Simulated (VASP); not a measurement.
# Y2C (R-3m) in VASP: notebook

The runs below take Y2C through single point, with PBEsol.

Program: VASP 6.6.1. These are calculated values, not measurements. Logs are shortened: lines on timing, memory, paths and dates and some standing lists are left out, and cuts for length are marked.

## Step 1: The cell of the first run

The structure is trigonal, space group R-3m (No. 166). The conventional cell has a = 3.637 Å, b = 3.637 Å, c = 18.024 Å, α = 90.00°, β = 90.00°, γ = 120.00°. Within 3.3 Å of Y (site symmetry 3m) lie 3 C at 2.50 Å. C (site symmetry -3m) has 6 Y at 2.50 Å within 3.3 Å.

## Step 2: Single point, PBEsol (22.94 Å³/atom)

The input, INCAR:

```
PREC     = Accurate       # precision mode
ENCUT    = 520            # plane-wave cutoff, eV
EDIFF    = 1E-7           # SCF threshold, eV
ISMEAR   = -1             # smearing method
SIGMA    = 0.05           # smearing width, eV
LREAL    = False          # projectors in reciprocal space
LASPH    = True           # aspherical terms in the spheres
NELM     = 60             # most SCF steps
ALGO     = Normal         # electronic algorithm
ISIF     = 2              # what is computed and relaxed
LWAVE    = False          # write WAVECAR
LCHARG   = False          # write CHGCAR
GGA      = PS             # functional
NBANDS   = 20             # bands
```

The input, KPOINTS:

```
Automatic mesh
0
Gamma
  11 11 11
```

The input, POSCAR:

```
Y2C
1.0
    1.8184406075      1.0498771742      6.0078938338
   -1.8184406075      1.0498771742      6.0078938338
    0.0000000000     -2.0997543485      6.0078938338
Y C
2 1
Direct
    0.2579300000      0.2579300000      0.2579300000
    0.7420700000      0.7420700000      0.7420700000
    0.0000000000      0.0000000000      0.0000000000
```

Potentials or basis: VASP PAW PBE potentials, release 64 (Y_sv, C).

Started as:

```bash
cat potpaw_PBE.64/Y_sv/POTCAR potpaw_PBE.64/C/POTCAR > POTCAR
mpirun -np 1 vasp_std > vasp.out
```

OUTCAR:

```text
PREC = Accurate
   ENCUT = 520
   EDIFF = 1E-7
   ISMEAR = -1
   LREAL = False
   LASPH = True
   NELM = 60
   ISIF = 2
   GGA = PS

 ion  position               nearest neighbor table
   1  0.258  0.258  0.258-   3 2.50   3 2.50   3 2.50   2 3.43   2 3.43   2 3.43   2 3.90   2 3.90
                             2 3.90
   2  0.742  0.742  0.742-   3 2.50   3 2.50   3 2.50   1 3.43   1 3.43   1 3.43   1 3.90   1 3.90
                             1 3.90
   3  0.000  0.000  0.000-   2 2.50   1 2.50   2 2.50   2 2.50   1 2.50   1 2.50

  LATTYP: Found a trigonal (rhomboedric) cell.
 ALAT       =     6.3642561735
 COS(alpha) =     0.8367200222

  Lattice vectors:

 A1 = (   1.8184406075,   1.0498771742,   6.0078938338)
 A2 = (  -1.8184406075,   1.0498771742,   6.0078938338)
 A3 = (   0.0000000000,  -2.0997543485,   6.0078938338)

Analysis of symmetry for initial positions (statically):
=====================================================================
 Subroutine PRICEL returns:
 Original cell was already a primitive cell.

 Routine SETGRP: Setting up the symmetry group for a
 trigonal (rhombohedral) supercell.

 Subroutine GETGRP returns: Found 12 space group operations
 (whereof 12 operations were pure point group operations)
 out of a pool of 12 trial point group operations.

The static configuration has the point symmetry D_3d.

Analysis of symmetry for dynamics (positions and initial velocities):
=====================================================================
 Subroutine PRICEL returns:
 Original cell was already a primitive cell.

 Routine SETGRP: Setting up the symmetry group for a
 trigonal (rhombohedral) supercell.

 Subroutine GETGRP returns: Found 12 space group operations
 (whereof 12 operations were pure point group operations)
 out of a pool of 12 trial point group operations.

The dynamic configuration has the point symmetry D_3d.

 Subroutine INISYM returns: Found 12 space group operations
 (whereof 12 operations are pure point group operations),
 and found     1 'primitive' translations

----------------------------------------------------------------------------------------

                                     Primitive cell

  volume of cell :      68.8194

  direct lattice vectors                    reciprocal lattice vectors
     1.818440607  1.049877174  6.007893834     0.274960864  0.158748729  0.055482561
    -1.818440607  1.049877174  6.007893834    -0.274960864  0.158748729  0.055482561
     0.000000000 -2.099754348  6.007893834     0.000000000 -0.317497457  0.055482561
[... 79 lines left out ...]
   ICHARG =      2    charge: 1-file 2-atom 10-const
   ISPIN  =      1    spin polarized calculation?
   LNONCOLLINEAR =      F non collinear calculations
   LSORBIT =      F    spin-orbit coupling
   LASPH  =      T    aspherical Exc in radial PAW
   ENCUT  =  520.0 eV  38.22 Ry    6.18 a.u.  11.83 11.83 11.83*2*pi/ulx,y,z
   NELM   =     60;   NELMIN=  2; NELMDL= -5     # of ELM steps
   EDIFF  = 0.1E-06   stopping-criterion for ELM
   LREAL  =      F    real-space projection
   EDIFFG = 0.1E-05   stopping-criterion for IOM
   NSW    =      0    number of steps for IOM
   IBRION =     -1    ionic relax: 0-MD 1-quasi-New 2-CG
   NFREE  =      0    steps in history (QN), initial steepest desc. (CG)
   ISIF   =      2    stress and relaxation
   ISYM   =      2    0-nonsym 1-usesym 2-fastsym
   POTIM  = 0.5000    time-step for ionic-motion
   TEBEG  =    0.0;   TEEND  =   0.0 temperature during run
   PSTRESS=    0.0 pullay stress
   NELECT =      26.0000    total number of electrons
   NUPDOWN=      -1.0000    fix difference up-down
   EMIN   =  10.00;   EMAX   =-10.00  energy-range for DOS
   EFERMI =   0.00;   METHOD = LEGACY
   ISMEAR =    -1;   SIGMA  =   0.05  broadening in eV -4-tet -1-fermi 0-gaus
   EFERMI_NEDOS =   21; number of points for ismear=-14 and -15
   IALGO  =     38    algorithm
   IMIX   =      4    mixing-type and parameters
     AMIX     =   0.40;   BMIX     =  1.00
     AMIX_MAG =   1.60;   BMIX_MAG =  1.00
  volume/ion in A,a.u.               =      22.94       154.81
  Fermi-wavevector in a.u.,A,eV,Ry     =   1.183484  2.236460 19.056775  1.400633
  Thomas-Fermi vector in A             =   2.319717
   LORBIT       =      0    0 simple, 1 ext, 2 COOP (PROOUT), +10 PAW based schemes
   GGA     = PS    functional components
   LHFCALC =     F    Hartree Fock is set to
   AEXX    =    0.0000 exact exchange contribution
   IVDW    =     0    specifies the selected vdW correction
   LEPSILON=     F    determine dielectric tensor
   LRPA    =     F    only Hartree local field effects (RPA)
 non-spin polarized calculation
  energy-cutoff  :      520.00
  volume of cell :       68.82
 maximum number of plane-waves:      1874
   NGX = 23   NGY = 23   NGZ = 23

 number of electron      26.0000000 magnetization

 Free energy of the ion-electron system (eV)
  ---------------------------------------------------
  ext. energy  EPLUGINS =         0.00000000
  ---------------------------------------------------
  free energy    TOTEN  =       -24.22855007 eV

  energy without entropy =      -24.20291835  energy(sigma->0) =      -24.21573421

 E-fermi :   3.1238     XC(G=0):  -9.9490

 val. band max:        3.1236133396   @ k =  -0.1818   0.3636   0.1818
 cond. band min:       3.1243213484   @ k =  -0.3636   0.4545   0.0909
 fundamental gap:      0.0007080088
 Fermi energy:         3.1238217305

 k-point     1 :       0.0000    0.0000    0.0000
  band No.  band energies     occupation
      1     -38.8100      2.00000
      2     -38.7396      2.00000
      3     -19.1745      2.00000
      4     -18.6637      2.00000
      5     -18.6637      2.00000
      6     -18.5918      2.00000
[... 541 lines left out ...]
     19       7.8811      0.00000
     20       8.7728      0.00000

 [... further k-points ...]
[... 5 lines left out ...]
  --------------------------------------------------------------------------------------
  -------------------------------------------------------------------------------------
  Total       -1.8663763     -1.8663763     -1.0016428      0.0000000      0.0000000      0.0000000
  in kB      -43.4508895    -43.4508895    -23.3191289      0.0000000      0.0000000      0.0000000
  external PRESSURE =     -36.7403026 kB  Pullay stress =       0.0000000 kB

 VOLUME and BASIS-vectors are now :
 -----------------------------------------------------------------------------
  energy-cutoff  :      520.00
  volume of cell :       68.82
      direct lattice vectors                 reciprocal lattice vectors
     1.818440607  1.049877174  6.007893834     0.274960864  0.158748729  0.055482561
    -1.818440607  1.049877174  6.007893834    -0.274960864  0.158748729  0.055482561
     0.000000000 -2.099754348  6.007893834     0.000000000 -0.317497457  0.055482561

 POSITION                                       TOTAL-FORCE (eV/Angst)
 -----------------------------------------------------------------------------------
      0.00000     -0.00000      4.64885         0.000000     -0.000000      0.614980
      0.00000     -0.00000     13.37483         0.000000      0.000000     -0.614980
      0.00000      0.00000      0.00000        -0.000000      0.000000      0.000000
 -----------------------------------------------------------------------------------
    total drift:                                0.000000      0.000000     -0.000000

  FREE ENERGIE OF THE ION-ELECTRON SYSTEM (eV)
  ---------------------------------------------------
  free  energy   TOTEN  =       -24.2285500726 eV

  energy  without entropy=      -24.2029183457  energy(sigma->0) =      -24.21573421
```

Run time: 10 min. Hardware: 1 thread of Intel Xeon 6975P-C (Granite Rapids), shared host; peak memory 0.47 GiB.

Results:

```yaml
Free_energy: -24.2286 eV
Pressure: -3.7 GPa
Largest_force: 0.615 eV/Å
Band_gap_on_the_k_mesh: zero (bands 13 and 14 overlap by 0.28 eV)
```

Forces on the atoms (eV/Å):
```
Y    0.000  0.000  0.615
Y    0.000  0.000 -0.615
C    0.000  0.000  0.000
```

Caveat: the cell stands under tension; the PAW data sets were made with another functional, which shifts forces and pressure a little.

## Step 3: Single point, PBEsol (23.62 Å³/atom)

This run uses another cell than the first one, of 23.62 Å³/atom.

The input, INCAR:

```
ALGO     = Normal         # electronic algorithm
EDIFF    = 1E-6           # SCF threshold, eV
ENCUT    = 520            # plane-wave cutoff, eV
GGA      = PS             # functional
ISIF     = 2              # what is computed and relaxed
ISMEAR   = -1             # smearing method
LASPH    = True           # aspherical terms in the spheres
LCHARG   = False          # write CHGCAR
LREAL    = False          # projectors in reciprocal space
LWAVE    = False          # write WAVECAR
NBANDS   = 20             # bands
NELM     = 100            # most SCF steps
PREC     = Accurate       # precision mode
SIGMA    = 0.05           # smearing width, eV
```

The input, KPOINTS:

```
k-points
0
Gamma
  11 11 11
```

The input, POSCAR:

```
Y2C
1.0
    1.8362695935      1.0601707441      6.0667985101
   -1.8362695935      1.0601707441      6.0667985101
    0.0000000000     -2.1203414882      6.0667985101
Y C
2 1
Direct
    0.2579300000      0.2579300000      0.2579300000
    0.7420700000      0.7420700000      0.7420700000
    0.0000000000      0.0000000000      0.0000000000
```

Potentials or basis: VASP PAW PBE potentials, release 64 (Y_sv, C).

Started as:

```bash
cat potpaw_PBE.64/Y_sv/POTCAR potpaw_PBE.64/C/POTCAR > POTCAR
mpirun -np 1 vasp_std > vasp.out
```

OUTCAR:

```text
EDIFF = 1E-6
   ENCUT = 520
   GGA = PS
   ISIF = 2
   ISMEAR = -1
   LASPH = True
   LREAL = False
   NELM = 100
   PREC = Accurate

 ion  position               nearest neighbor table
   1  0.258  0.258  0.258-   3 2.53   3 2.53   3 2.53   2 3.47   2 3.47   2 3.47   2 3.94   2 3.94
                             2 3.94
   2  0.742  0.742  0.742-   3 2.53   3 2.53   3 2.53   1 3.47   1 3.47   1 3.47   1 3.94   1 3.94
                             1 3.94
   3  0.000  0.000  0.000-   2 2.53   1 2.53   2 2.53   2 2.53   1 2.53   1 2.53

  LATTYP: Found a trigonal (rhomboedric) cell.
 ALAT       =     6.4266548210
 COS(alpha) =     0.8367200222

  Lattice vectors:

 A1 = (   1.8362695935,   1.0601707441,   6.0667985101)
 A2 = (  -1.8362695935,   1.0601707441,   6.0667985101)
 A3 = (   0.0000000000,  -2.1203414882,   6.0667985101)

Analysis of symmetry for initial positions (statically):
=====================================================================
 Subroutine PRICEL returns:
 Original cell was already a primitive cell.

 Routine SETGRP: Setting up the symmetry group for a
 trigonal (rhombohedral) supercell.

 Subroutine GETGRP returns: Found 12 space group operations
 (whereof 12 operations were pure point group operations)
 out of a pool of 12 trial point group operations.

The static configuration has the point symmetry D_3d.

Analysis of symmetry for dynamics (positions and initial velocities):
=====================================================================
 Subroutine PRICEL returns:
 Original cell was already a primitive cell.

 Routine SETGRP: Setting up the symmetry group for a
 trigonal (rhombohedral) supercell.

 Subroutine GETGRP returns: Found 12 space group operations
 (whereof 12 operations were pure point group operations)
 out of a pool of 12 trial point group operations.

The dynamic configuration has the point symmetry D_3d.

[... 114 lines left out ...]
   EFERMI =   0.00;   METHOD = LEGACY
   ISMEAR =    -1;   SIGMA  =   0.05  broadening in eV -4-tet -1-fermi 0-gaus
   EFERMI_NEDOS =   21; number of points for ismear=-14 and -15
   IALGO  =     38    algorithm
   IMIX   =      4    mixing-type and parameters
     AMIX     =   0.40;   BMIX     =  1.00
     AMIX_MAG =   1.60;   BMIX_MAG =  1.00
  volume/ion in A,a.u.               =      23.62       159.40
  Fermi-wavevector in a.u.,A,eV,Ry     =   1.171993  2.214745 18.688513  1.373567
  Thomas-Fermi vector in A             =   2.308428
   LORBIT       =      0    0 simple, 1 ext, 2 COOP (PROOUT), +10 PAW based schemes
   GGA     = PS    functional components
   LHFCALC =     F    Hartree Fock is set to
   AEXX    =    0.0000 exact exchange contribution
   IVDW    =     0    specifies the selected vdW correction
   LEPSILON=     F    determine dielectric tensor
   LRPA    =     F    only Hartree local field effects (RPA)
 non-spin polarized calculation
  energy-cutoff  :      520.00
  volume of cell :       70.86
 maximum number of plane-waves:      1923
   NGX = 23   NGY = 23   NGZ = 23

 number of electron      26.0000000 magnetization

 Free energy of the ion-electron system (eV)
  ---------------------------------------------------
  ext. energy  EPLUGINS =         0.00000000
  ---------------------------------------------------
  free energy    TOTEN  =       -24.16856896 eV

  energy without entropy =      -24.14290214  energy(sigma->0) =      -24.15573555

 E-fermi :   2.9754     XC(G=0):  -9.8316

 val. band max:        2.9739673640   @ k =  -0.1818   0.4545   0.0909
 cond. band min:       2.9798691221   @ k =  -0.3636   0.2727  -0.0000
 fundamental gap:      0.0059017581
 Fermi energy:         2.9753805432

 k-point     1 :       0.0000    0.0000    0.0000
  band No.  band energies     occupation
      1     -39.0632      2.00000
      2     -39.0016      2.00000
      3     -19.3829      2.00000
      4     -18.9231      2.00000
      5     -18.9231      2.00000
      6     -18.8573      2.00000
[... 541 lines left out ...]
     19       7.5992      0.00000
     20       8.4564      0.00000

 [... further k-points ...]

------------------------ aborting loop because EDIFF is reached ----------------------------------------

  FORCE on cell =-STRESS in cart. coord.  units (eV):
  Direction    XX          YY          ZZ          XY          YZ          ZX
  --------------------------------------------------------------------------------------
  -------------------------------------------------------------------------------------
  Total       -2.7922491     -2.7922491     -1.9995053      0.0000000      0.0000000      0.0000000
  in kB      -63.1308526    -63.1308526    -45.2074550      0.0000000      0.0000000      0.0000000
  external PRESSURE =     -57.1563867 kB  Pullay stress =       0.0000000 kB

 VOLUME and BASIS-vectors are now :
 -----------------------------------------------------------------------------
  energy-cutoff  :      520.00
  volume of cell :       70.86
      direct lattice vectors                 reciprocal lattice vectors
     1.836269593  1.060170744  6.066798510     0.272291172  0.157207382  0.054943861
    -1.836269593  1.060170744  6.066798510    -0.272291172  0.157207382  0.054943861
     0.000000000 -2.120341488  6.066798510     0.000000000 -0.314414763  0.054943861

 POSITION                                       TOTAL-FORCE (eV/Angst)
 -----------------------------------------------------------------------------------
      0.00000      0.00000      4.69443         0.000000     -0.000000      0.807963
      0.00000      0.00000     13.50597         0.000000      0.000000     -0.807963
      0.00000      0.00000      0.00000        -0.000000     -0.000000      0.000000
 -----------------------------------------------------------------------------------
    total drift:                                0.000000      0.000000     -0.000000

  FREE ENERGIE OF THE ION-ELECTRON SYSTEM (eV)
  ---------------------------------------------------
  free  energy   TOTEN  =       -24.1685689638 eV

  energy  without entropy=      -24.1429021417  energy(sigma->0) =      -24.15573555
```

OSZICAR:

```text
N       E                     dE             d eps       ncg     rms          rms(c)
DAV:   1     0.105713254079E+03    0.10571E+03   -0.13241E+04  5864   0.125E+03
DAV:   2    -0.191949950570E+02   -0.12491E+03   -0.12156E+03  7324   0.276E+02
DAV:   3    -0.291676974659E+02   -0.99727E+01   -0.98663E+01  9688   0.525E+01
DAV:   4    -0.296076335160E+02   -0.43994E+00   -0.43854E+00  8092   0.101E+01
DAV:   5    -0.296172386964E+02   -0.96052E-02   -0.96027E-02  8508   0.136E+00    0.386E+01
DAV:   6    -0.244199363199E+02    0.51973E+01   -0.41918E+01  6728   0.224E+01    0.334E+01
DAV:   7    -0.242001360755E+02    0.21980E+00   -0.28693E+00  7112   0.727E+00    0.217E+01
DAV:   8    -0.241811110475E+02    0.19025E-01   -0.42886E-01  7748   0.378E+00    0.437E+00
DAV:   9    -0.241692525244E+02    0.11859E-01   -0.11094E-01  7700   0.151E+00    0.122E+00
DAV:  10    -0.241685934293E+02    0.65910E-03   -0.54677E-03  7660   0.435E-01    0.385E-01
DAV:  11    -0.241685656408E+02    0.27789E-04   -0.82435E-04  8672   0.173E-01    0.109E-01
DAV:  12    -0.241685692350E+02   -0.35942E-05   -0.90174E-05  7764   0.677E-02    0.154E-02
DAV:  13    -0.241685698173E+02   -0.58231E-06   -0.12855E-05  7984   0.169E-02    0.130E-02
DAV:  14    -0.241685689638E+02    0.85348E-06   -0.62957E-06  5808   0.105E-02
   1 F= -.24168569E+02 E0= -.24155736E+02  d E =-.256668E-01
```

Run time: 9.5 min. Hardware: 1 thread of Intel Xeon 6975P-C (Granite Rapids), shared host; peak memory 0.48 GiB.

What came out:

| Property | Result |
| --- | --- |
| Free energy | -24.1686 eV |
| Pressure | -5.7 GPa |
| Largest force | 0.808 eV/Å |
| Band gap on the k mesh | zero (bands 13 and 14 overlap by 0.27 eV) |

Forces on the atoms (eV/Å):
```
Y    0.000  0.000  0.808
Y    0.000  0.000 -0.808
C    0.000  0.000  0.000
```

Caveat: the cell stands under tension; the PAW data sets were made with another functional, which shifts forces and pressure a little.
